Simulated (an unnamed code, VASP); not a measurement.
# Te2Mo in two plane-wave programs

Wanted: the spread between two codes on one cell, functional and k mesh.

Main program and level: unnamed code; plane waves, with VASP 6.6.1 beside it; band structure at PBE, band structure at r2SCAN and band structure at PBE, spin-orbit coupling.

### Step 1. Starting point

The structure is hexagonal, space group P6_3/mmc (No. 194). Conventional cell: a = 3.518 Å, b = 3.518 Å, c = 13.974 Å, α = 90.00°, β = 90.00°, γ = 120.00°. Te has 3 Mo at 2.72 Å nearest. Nearest to Mo lie 6 Te at 2.72 Å. Farther neighbours and most contacts between anions are not listed.

### Step 2. VASP: band structure, PBE

Levels along a path test the potential and the projectors away from the mesh points.

Lines of VASP's logs that name or quote its potential files are left out.

INCAR

```
SYSTEM = Te2Mo
PREC = Accurate
ENCUT = 400
EDIFF = 1E-06
NELM = 100
ISMEAR = 0
SIGMA = 0.02
LREAL = .FALSE.
ALGO = Normal
GGA = PE
NBANDS = 42
LASPH = .TRUE.
LORBIT = 11
LWAVE = .FALSE.
LCHARG = .FALSE.
KPAR = 2
NCORE = 4
```

POSCAR

```
Te2Mo
1.0
    3.5182000000      0.0000000000      0.0000000000
   -1.7591000000      3.0468505756      0.0000000000
    0.0000000000      0.0000000000     13.9736000000
Te Mo
4 2
Direct
    0.3333333333      0.6666666667      0.6210000000
    0.6666666667      0.3333333333      0.1210000000
    0.3333333333      0.6666666667      0.8790000000
    0.6666666667      0.3333333333      0.3790000000
    0.3333333333      0.6666666667      0.2500000000
    0.6666666667      0.3333333333      0.7500000000
```

KPOINTS

```
Automatic mesh
0
Gamma
5 5 1
0 0 0
```

KPOINTS_OPT

```
Line mode
16
Line-mode
Reciprocal
  0.00000000   0.00000000   0.00000000 GAMMA
  0.50000000   0.00000000   0.00000000 M

  0.50000000   0.00000000   0.00000000 M
  0.33333333   0.33333333   0.00000000 K

  0.33333333   0.33333333   0.00000000 K
  0.00000000   0.00000000   0.00000000 GAMMA

  0.00000000   0.00000000   0.00000000 GAMMA
  0.00000000   0.00000000   0.50000000 A

  0.00000000   0.00000000   0.50000000 A
  0.50000000   0.00000000   0.50000000 L

  0.50000000   0.00000000   0.50000000 L
  0.33333333   0.33333333   0.50000000 H

  0.33333333   0.33333333   0.50000000 H
  0.00000000   0.00000000   0.50000000 A

  0.50000000   0.00000000   0.50000000 L
  0.50000000   0.00000000   0.00000000 M

  0.33333333   0.33333333   0.00000000 K
  0.33333333   0.33333333   0.50000000 H
```

The projector-augmented-wave data sets are Te and Mo_sv (PBE family, release 64).

Run with:

```
$ mpirun -np 8 vasp_std
```

Numbers of over 12 decimals in the logs are rounded to 6 here.

The program printed:

```text
[banner, memory and clock lines left out]
running    8 mpi-ranks, on    1 nodes
 distrk:  each k-point on    4 cores,    2 groups
 distr:  one band on    4 cores,    1 groups

 POSCAR found type information on POSCAR TeMo
 POSCAR found :  2 types and       6 ions
 LDA part: xc-table for (Slater+PW92), standard interpolation
 POSCAR, INCAR and KPOINTS ok, starting setup
 FFT: planning ... GRIDC
 FFT: planning ... GRID_SOFT
 FFT: planning ... GRID
 WAVECAR not read
 entering main loop
       N       E                     dE             d eps       ncg     rms          rms(c)
DAV:   1     0.311047599559E+03    0.31105E+03   -0.23494E+04   492   0.902E+02
DAV:   2    -0.212025875795E+02   -0.33225E+03   -0.31878E+03   488   0.248E+02
DAV:   3    -0.369019564594E+02   -0.15699E+02   -0.15370E+02   496   0.475E+01
DAV:   4    -0.371845989303E+02   -0.28264E+00   -0.28236E+00   488   0.651E+00
DAV:   5    -0.371923248490E+02   -0.77259E-02   -0.77255E-02   494   0.106E+00    0.217E+01
DAV:   6    -0.364280781230E+02    0.76425E+00   -0.49604E+00   454   0.108E+01    0.898E+00
DAV:   7    -0.364014318439E+02    0.26646E-01   -0.39785E+00   432   0.891E+00    0.617E+00
DAV:   8    -0.359249286017E+02    0.47650E+00   -0.92536E-01   460   0.478E+00    0.206E+00
DAV:   9    -0.359334893956E+02   -0.85608E-02   -0.13619E-01   484   0.146E+00    0.113E+00
DAV:  10    -0.359262728216E+02    0.72166E-02   -0.25247E-02   470   0.808E-01    0.284E-01
DAV:  11    -0.359264591812E+02   -0.18636E-03   -0.12554E-03   538   0.140E-01    0.142E-01
DAV:  12    -0.359264610779E+02   -0.18967E-05   -0.15316E-04   486   0.531E-02    0.148E-01
DAV:  13    -0.359264195832E+02    0.41495E-04   -0.23425E-04   450   0.765E-02    0.133E-02
DAV:  14    -0.359264200127E+02   -0.42953E-06   -0.76848E-06   480   0.107E-02
   1 F= -.35926420E+02 E0= -.35926420E+02  d E =-.135525E-21
 Start KPOINTS_OPT (optional k-point list driver)
k-point batch [1-5\144]
       N       E                     dE             ncg
DAV:   1    -0.163689746792E+02   -0.42924E+03      484
DAV:   2    -0.187423280687E+04   -0.18579E+04      510
DAV:   3    -0.195224563494E+04   -0.78013E+02      488
DAV:   4    -0.195378645603E+04   -0.15408E+01      496
DAV:   5    -0.195384094963E+04   -0.54494E-01      526
DAV:   6    -0.195384132011E+04   -0.37049E-03      528
DAV:   7    -0.195384132943E+04   -0.93138E-05      544
DAV:   8    -0.195384132961E+04   -0.17806E-06      376
[...]
k-point batch [141-144\144]
       N       E                     dE             ncg
DAV:   1     0.145090834619E+04   -0.71589E+04      400
DAV:   2     0.164615120525E+03   -0.12863E+04      416
DAV:   3     0.107261871151E+03   -0.57353E+02      392
DAV:   4     0.106336451626E+03   -0.92542E+00      358
DAV:   5     0.106313572405E+03   -0.22879E-01      352
DAV:   6     0.106312670004E+03   -0.90240E-03      378
DAV:   7     0.106312628503E+03   -0.41500E-04      352
DAV:   8     0.106312626507E+03   -0.19961E-05      316
DAV:   9     0.106312626411E+03   -0.96491E-07      182
```

From OUTCAR (step 2):

```text
ion  position               nearest neighbor table
   1  0.333  0.667  0.621-   6 2.72   6 2.72   6 2.72   3 3.61
   2  0.667  0.333  0.121-   5 2.72   5 2.72   5 2.72   4 3.61
   3  0.333  0.667  0.879-   6 2.72   6 2.72   6 2.72   1 3.61
   4  0.667  0.333  0.379-   5 2.72   5 2.72   5 2.72   2 3.61
   5  0.333  0.667  0.250-   2 2.72   4 2.72   2 2.72   4 2.72   2 2.72   4 2.72
   6  0.667  0.333  0.750-   1 2.72   3 2.72   1 2.72   3 2.72   1 2.72   3 2.72

  LATTYP: Found a hexagonal cell.
 ALAT       =     3.5182000000
 C/A-ratio  =     3.9718037633

 Subroutine GETGRP returns: Found 24 space group operations
 (whereof 12 operations were pure point group operations)

The static configuration has the point symmetry D_3d.
 The point group associated with its full space group is D_6h.

 Found      5 irreducible k-points:

   k-points           NKPTS =      5   k-points in BZ     NKDIM =      5   number of bands    NBANDS=     42

   dimension x,y,z NGX =    24 NGY =   24 NGZ =   96
   dimension x,y,z NGXF=    48 NGYF=   48 NGZF=  192

   ENCUT  =  400.0 eV  29.40 Ry    5.42 a.u.   5.74  5.74 22.79*2*pi/ulx,y,z

   NELECT =      52.0000    total number of electrons

 k-points in reciprocal lattice and weights: Automatic mesh
   0.00000000  0.00000000  0.00000000       0.040
   0.20000000 -0.00000000  0.00000000       0.240
   0.40000000 -0.00000000  0.00000000       0.240
   0.20000000  0.20000000  0.00000000       0.240
   0.40000000  0.20000000  0.00000000       0.240

 average (electrostatic) potential at core
       1 -86.1584       2 -86.1584       3 -86.1584       4 -86.1584       5 -73.4106
       6 -73.4106

 E-fermi :   8.2883

 k-point     1 :       0.0000    0.0000    0.0000
  band No.  band energies     occupation
    ...
     22       7.0989      2.00000
     23       7.1340      2.00000
     24       7.1340      2.00000
     25       7.8398      2.00000
     26       8.1577      2.00000
     27      11.0632      0.00000
     28      11.0632      0.00000
     29      11.1952      0.00000
     30      11.1952      0.00000
     31      11.2915      0.00000
    ...

 k-point     2 :       0.2000   -0.0000    0.0000
  band No.  band energies     occupation
    ...
     22       6.7750      2.00000
     23       6.7839      2.00000
     24       7.1464      2.00000
     25       7.5181      2.00000
     26       7.6772      2.00000
     27       9.6501      0.00000
     28      10.0822      0.00000
     29      10.1094      0.00000
     30      10.3299      0.00000
     31      10.6134      0.00000
    ...

 k-point     3 :       0.4000   -0.0000    0.0000
  band No.  band energies     occupation
    ...
     22       6.5814      2.00000
     23       6.8979      2.00000
     24       7.1539      2.00000
     25       7.4436      2.00000
     26       7.6623      2.00000
     27       9.4295      0.00000
     28       9.4841      0.00000
     29       9.6267      0.00000
     30       9.8973      0.00000
     31      10.5815      0.00000
    ...

  Total        2.4790450      2.4790450      3.3270452      0.0000000      0.0000000      0.0000000
  in kB       26.5164269     26.5164269     35.5868296      0.0000000      0.0000000      0.0000000
  external PRESSURE =      29.5398945 kB  Pullay stress =       0.0000000 kB

  energy-cutoff  :      400.00
  volume of cell :      149.79
      direct lattice vectors                 reciprocal lattice vectors
     3.518200000  0.000000000  0.000000000     0.284236257  0.164103880  0.000000000
    -1.759100000  3.046850576  0.000000000     0.000000000  0.328207759  0.000000000
     0.000000000  0.000000000 13.973600000     0.000000000  0.000000000  0.071563520

 POSITION                                       TOTAL-FORCE (eV/Angst)
 -----------------------------------------------------------------------------------
     -0.00000      2.03123      8.67761         0.000000      0.000000     -0.149460
      1.75910      1.01562      1.69081         0.000000     -0.000000     -0.149460
     -0.00000      2.03123     12.28279        -0.000000      0.000000      0.149460
      1.75910      1.01562      5.29599        -0.000000      0.000000      0.149460
     -0.00000      2.03123      3.49340         0.000000      0.000000     -0.000000
      1.75910      1.01562     10.48020        -0.000000     -0.000000     -0.000000
 -----------------------------------------------------------------------------------
    total drift:                               -0.000000      0.000000     -0.000000

  FREE ENERGIE OF THE ION-ELECTRON SYSTEM (eV)
  ---------------------------------------------------
  free  energy   TOTEN  =       -35.9264200127 eV

  energy  without entropy=      -35.9264200127  energy(sigma->0) =      -35.92642001

 total charge
# of ion       s       p       d       tot
------------------------------------------
    1        1.386   1.982   0.064   3.432
    2        1.386   1.982   0.064   3.432
    3        1.386   1.982   0.064   3.432
    4        1.386   1.982   0.064   3.432
    5        2.254   6.149   3.991  12.393
    6        2.254   6.149   3.991  12.393
--------------------------------------------------
tot         10.051  20.225   8.238  38.513

[... 2 further parts left out ...]
```

Spin-orbit coupling is off here; with elements this heavy it splits and shifts levels by tenths of an eV or more. At this level the cell is under a pressure of 3.0 GPa, so at these settings it is away from equilibrium.

### Step 3. The unnamed code: band structure, PBE

The unnamed code runs on its default PAW (the set named soft_2) files.

The same cell, functional, mesh and smearing now go to the unnamed code, which takes its cutoff from its data sets.

input.yaml

```yaml
crystal:
  lattice:
    - [3.5182, 0.0, 0.0]
    - [-1.7591, 3.0468505756, 0.0]
    - [0.0, 0.0, 13.9736]
  atoms:
    - { symbol: Te, position: [0.3333333333, 0.6666666667, 0.621] }
    - { symbol: Te, position: [0.6666666667, 0.3333333333, 0.121] }
    - { symbol: Te, position: [0.3333333333, 0.6666666667, 0.879] }
    - { symbol: Te, position: [0.6666666667, 0.3333333333, 0.379] }
    - { symbol: Mo, position: [0.3333333333, 0.6666666667, 0.25] }
    - { symbol: Mo, position: [0.6666666667, 0.3333333333, 0.75] }
hamiltonian:
  xc: pbe
  pseudopotentials: { kind: paw }
kpoints:
  mp_grid: { grid: [5, 5, 1] }
  band_path:
    path:
      - [0.0, 0.0, 0.0]
      - [0.13333, 0.0, 0.0]
      - [0.3, 0.0, 0.0]
      - [0.46667, 0.0, 0.0]
      - [0.46667, 0.06667, 0.0]
      - [0.41111, 0.17778, 0.0]
      - [0.35556, 0.28889, 0.0]
      - [0.28889, 0.28889, 0.0]
      - [0.2, 0.2, 0.0]
      - [0.17778, 0.17778, 0.0]
      - [0.06667, 0.06667, 0.0]
      - [0.0, 0.0, 0.03333]
      - [0.0, 0.0, 0.2]
      - [0.0, 0.0, 0.36667]
      - [0.0, 0.0, 0.5]
      - [0.16667, 0.0, 0.5]
      - [0.3, 0.0, 0.5]
      - [0.46667, 0.0, 0.5]
      - [0.46667, 0.06667, 0.5]
      - [0.41111, 0.17778, 0.5]
      - [0.35556, 0.28889, 0.5]
      - [0.28889, 0.28889, 0.5]
      - [0.17778, 0.17778, 0.5]
      - [0.06667, 0.06667, 0.5]
      - [0.5, 0.0, 0.46667]
      - [0.5, 0.0, 0.3]
      - [0.5, 0.0, 0.13333]
      - [0.33333, 0.33333, 0.0]
      - [0.33333, 0.33333, 0.16667]
      - [0.33333, 0.33333, 0.33333]
      - [0.33333, 0.33333, 0.5]
    npoints: 1
scf:
  occupations: { method: gaussian, width: 0.02 }
  n_extra_bands: 9
output:
  forces: true
  stress: true
  eigenvalues: true
```

Run with:

```
$ dft run input.yaml --threads 4 --pin off --max-ram 9216MiB --backend cpu --events-out ev --progress --plain --runs-dir out
```

The program printed:

```text
scf.n_extra_bands = 9 over 46 filled bands (N_el = 92.0): the run solves 55 bands
Engine: dft, aarch64-unknown-linux-gnu
Pseudopotentials: kind: paw
Pseudopotential: Te, paw, valence charge 16, recommended cutoff 420 eV (normal), Te.paw
Pseudopotential: Mo, paw, valence charge 14, recommended cutoff 420 eV (normal), Mo.paw
Functional definition: PBE
  parameter kappa = 0.804
  parameter beta = 0.066725
  exchange = pbe_x(kappa = kappa, mu = beta*pi^2/3)
  correlation = pbe_c(beta = beta)
Crystal: 6 atoms, lattice volume = 149.789 Å³
Basis set: ecut = 420 eV, 2909 PW (Γ), exchange–correlation on 48×48×192 points (8 copies of the dense FFT grid, shifted against one another)
Bands: 55, of which v1, the nominal top of the filled ones, is band 46 counted from 1 (45 counted from 0)
Symmetry: 24 space group operations
Space group: P63/mmc (ITA 194), of the structure as read, at distance tolerance 5.3e-5 Å
k-points: 5 of 25
Non-local potential: Te, projectors of the file, l = 0: 2, l = 1: 2, l = 2: 2, l = 3: 2
Non-local potential: Mo, projectors of the file, l = 0: 3, l = 1: 2, l = 2: 2, l = 3: 1
PAW form: soft (Blöchl's): semilocal exchange-correlation on the pseudo side does not see the compensation charge
PAW one-centre angular grid: Te, 590 points (default); XC on 64 Gauss nodes
PAW one-centre angular grid: Mo, 590 points (default); XC on 64 Gauss nodes
Initial density: superposition of atomic densities (neutral atoms: chi_scale 0, normalization atom), corrected by the library's trained network
Initial wavefunctions: pseudopotential atomic-orbital guess
Functional: x = pbe(κ = 0.804, μ = 0.219515), c = pbe(β = 0.066725)
SCF iter   1: F=—  HF=-37833.325644 eV  |F-HF|=—  |Δ(HF+E_count)|=         —  Δρ=4.31e-3  dr2=1.04e-2  ethr=1.77e-3  ⟨swp⟩=8.4  Hψ=1068  notcnv=0
preconditioner: auto → Resta (q_TF=auto, 2.515 Å⁻¹)  ε∞=7.5  [insulator: Δε(μ)=0.716 eV  Ē_g=7.162 eV  σ=0.020 eV  W_gap=1.00  n_scr=52 (ndim 8)  ℏωp=18.2 eV  f_vac=0.021  D(μ)=0.00/eV (n_scr^D=0)  ε∞_Penn≈7.5]
SCF iter   2: F=—  HF=-37833.333656 eV  |F-HF|=—  |Δ(HF+E_count)|=   8.01e-3  Δρ=2.55e-3  dr2=3.67e-3  ethr=1.13e-5  ⟨swp⟩=2.0  Hψ=446  notcnv=0  defer=9
SCF iter   3: F=—  HF=-37833.337116 eV  |F-HF|=—  |Δ(HF+E_count)|=   3.46e-3  Δρ=1.10e-3  dr2=1.48e-3  ethr=3.99e-6  ⟨swp⟩=2.0  Hψ=363  notcnv=0  defer=9
SCF iter   4: F=—  HF=-37833.337788 eV  |F-HF|=—  |Δ(HF+E_count)|=   6.72e-4  Δρ=1.27e-4  dr2=2.62e-5  ethr=1.60e-6  ⟨swp⟩=2.0  Hψ=349  notcnv=0  defer=9
SCF iter   5: F=—  HF=-37833.337861 eV  |F-HF|=—  |Δ(HF+E_count)|=   7.29e-5  Δρ=4.71e-5  dr2=3.91e-6  ethr=2.85e-8  ⟨swp⟩=3.0  Hψ=486  notcnv=0  defer=9
SCF iter   6: F=—  HF=-37833.337866 eV  |F-HF|=—  |Δ(HF+E_count)|=   4.54e-6  Δρ=1.08e-5  dr2=2.90e-7  ethr=4.25e-9  ⟨swp⟩=2.0  Hψ=353  notcnv=0  defer=9
SCF iter   7: F=-37833.337866 eV  HF=-37833.337866 eV  |F-HF|=1.01e-8  |Δ(HF+E_count)|=   1.37e-7  Δρ=3.71e-6  dr2=3.69e-8  ethr=1.09e-10  ⟨swp⟩=10.4  Hψ=1107  notcnv=0
SCF 1 converged in 7 iterations: F = -37833.337866 eV  dr2 = 3.69e-8
  greatest PAW one-centre occupation: 0.998 electrons in one spin orbital (limit 2), on the Mo atom at site 5 (counted from 0), in its partial waves of l = 0
NSCF: frozen V_eff on 31 k-points
SCF converged after 7 iterations
Free energy (F): -37833.337866 eV
Harris-Foulkes:  -37833.337866 eV  (|F-HF|=1.01e-8)
Internal energy: -37833.337866 eV  (E = F + TS)
E sigma→0 (E₀):  -37833.337866 eV
Fermi energy:    12.833515 eV
--- Per-component energies (eV) ---
  E_band       = -1143.377481
  E_kinetic    = 1610.041488
  E_local      = -7395.121849  (includes V_loc(G=0)·N_el)
  E_nonlocal   = -952.580703
  E_hartree    = 4141.118139
  E_xc         = -866.193943
  E_vxc        = -877.514606  (∫ρ·V_xc dr)
  E_paw        = -25053.978782  (= ΣΔE_a)
  E_vpaw       = -1810.435036  (= ΣTr[D̂ρ^β])
  E_aug_tail   = -0.000600  (compensation charges beyond the density's cutoff)
  E_ewald      = -9316.621616
  E_smearing   = -0.000000  (= −TS)
  E_closure    = 0.000000  (closes the sum)
  Σ components = -37833.337866   (vs F -37833.337866, Δ=0.00e0)
--- Forces (eV/Å), atoms counted from 1 ---
  atom   1  Te     0.00000000     0.00000000    -0.13358306
  atom   2  Te    -0.00000000    -0.00000000    -0.13358306
  atom   3  Te    -0.00000000     0.00000000     0.13358306
  atom   4  Te     0.00000000    -0.00000000     0.13358306
  atom   5  Mo     0.00000000     0.00000000     0.00000000
  atom   6  Mo    -0.00000000    -0.00000000     0.00000000
  max |Σ_I F_I| component: 6.94e-18 eV/Å
--- Stress (GPa, compression-positive) ---
        2.862759       0.000000       0.000000
        0.000000       2.862759       0.000000
        0.000000       0.000000       3.687015
  P = ⅓ Tr σ = 3.1375 GPa (31.375 kbar)
--- Band table (eV; the first three rows and the last of 5) ---
  k-point 0: bands = [... 42 lower, 11.4662, 11.4662, 12.1569, 12.4789, 15.3841, 15.3841, 15.5173, 15.5173, ... 5 higher]
  k-point 1: bands = [... 42 lower, 11.1172, 11.4755, 11.8416, 11.9882, 13.9731, 14.4057, 14.4351, 14.6507, ... 5 higher]
  k-point 2: bands = [... 42 lower, 11.2266, 11.4813, 11.7711, 11.9913, 13.7549, 13.8112, 13.9538, 14.2226, ... 5 higher]
  k-point 4: bands = [... 42 lower, 10.5500, 10.8342, 12.0047, 12.2514, 13.6153, 13.7228, 14.0374, 14.3969, ... 5 higher]
```

Run time: 4.1 s. Hardware: 4 threads of Arm Neoverse N1, shared host; peak memory 0.49 GiB.

### Step 4. Comparison

Known differences besides the PAW data sets themselves: the data sets hold 92 valence electrons in the unnamed code (default PAW (the set named soft_2) files) and 52 in VASP; the cutoff is 420 eV in the unnamed code and 400 eV in VASP. Total energies have different zeros and are not compared.

The two programs side by side:

```csv
quantity,unnamed code,VASP,difference
pressure (GPa),3.14,2.95,+0.18
gap over the path points (eV),0.710,0.705,+0.005
```

Forces (eV/Å; atoms numbered as in POSCAR):

```csv
atom,"unnamed code x, y, z","VASP x, y, z"
Te1,"0.000, 0.000, -0.134","0.000, 0.000, -0.149"
Te2,"0.000, 0.000, -0.134","0.000, 0.000, -0.149"
Te3,"0.000, 0.000, 0.134","0.000, 0.000, 0.149"
Te4,"0.000, 0.000, 0.134","0.000, 0.000, 0.149"
Mo5,"0.000, 0.000, 0.000","0.000, 0.000, 0.000"
Mo6,"0.000, 0.000, 0.000","0.000, 0.000, 0.000"
```

Levels at points of the path, from each program's valence-band top (eV; 4 filled, then empty):

```csv
k (reciprocal lattice),unnamed code,VASP
0.000 0.000 0.000,-1.01 -1.01 -0.32 0.00 2.90 2.90 3.04,-1.02 -1.02 -0.32 0.00 2.90 2.90 3.04
0.133 0.000 0.000,-1.12 -1.00 -0.28 -0.14 2.17 2.27 2.33,-1.12 -1.00 -0.28 -0.13 2.17 2.27 2.33
0.300 0.000 0.000,-1.14 -1.04 -1.02 -0.91 1.09 1.62 1.72,-1.13 -1.05 -1.03 -0.92 1.09 1.62 1.72
0.467 0.000 0.000,-1.07 -0.94 -0.61 -0.33 1.27 1.34 1.43,-1.08 -0.94 -0.62 -0.34 1.26 1.33 1.43
0.467 0.067 0.000,-1.35 -1.20 -0.56 -0.31 1.30 1.34 1.47,-1.35 -1.20 -0.57 -0.32 1.29 1.33 1.46
0.411 0.178 0.000,-1.94 -1.63 -0.50 -0.25 1.17 1.30 1.71,-1.93 -1.63 -0.51 -0.26 1.17 1.29 1.71
0.356 0.289 0.000,-1.88 -1.76 -0.34 -0.10 0.99 1.03 1.20,-1.87 -1.76 -0.35 -0.11 0.98 1.02 1.20
0.289 0.289 0.000,-1.87 -1.66 -0.43 -0.21 1.02 1.19 1.27,-1.86 -1.66 -0.44 -0.21 1.01 1.18 1.27
0.200 0.200 0.000,-1.21 -1.20 -0.70 -0.57 0.71 1.50 1.54,-1.20 -1.19 -0.71 -0.58 0.70 1.49 1.54
0.178 0.178 0.000,-1.13 -0.95 -0.78 -0.64 0.76 1.51 1.56,-1.12 -0.94 -0.79 -0.65 0.75 1.50 1.56
```

The forces differ by 7.5 meV/Å r.m.s., which is 10.6 % of the r.m.s. force of 0.07 eV/Å (both taken over all components). Among the levels compared (up to four filled and three empty ones at each point), filled levels agree within 11 meV and empty ones within 10 meV.

### Step 5. What moves the difference

An all-electron run, which needs no data sets, serves as referee.

```csv
run,difference in gap over the path points (eV)
as above,0.0052
The unnamed code's all-electron LAPW method,0.0057
```

The further unnamed-code run took 46 s on 4 threads of Arm Neoverse N1, shared host.

(Continued in part 2 of 3.)

[Lines on the potential files, build, host, timing and source positions are cut from VASP's logs without a mark.]

[Logs are printed without paths, hosts, clocks, repeated set-up lines and the standing remarks that a program may print on its own settings, such as how far it seeks lower states.]

[Hosts, paths, dates, database ids (printed as entryN), source tags and the programs' standing remarks are cut or masked in the printed files.]
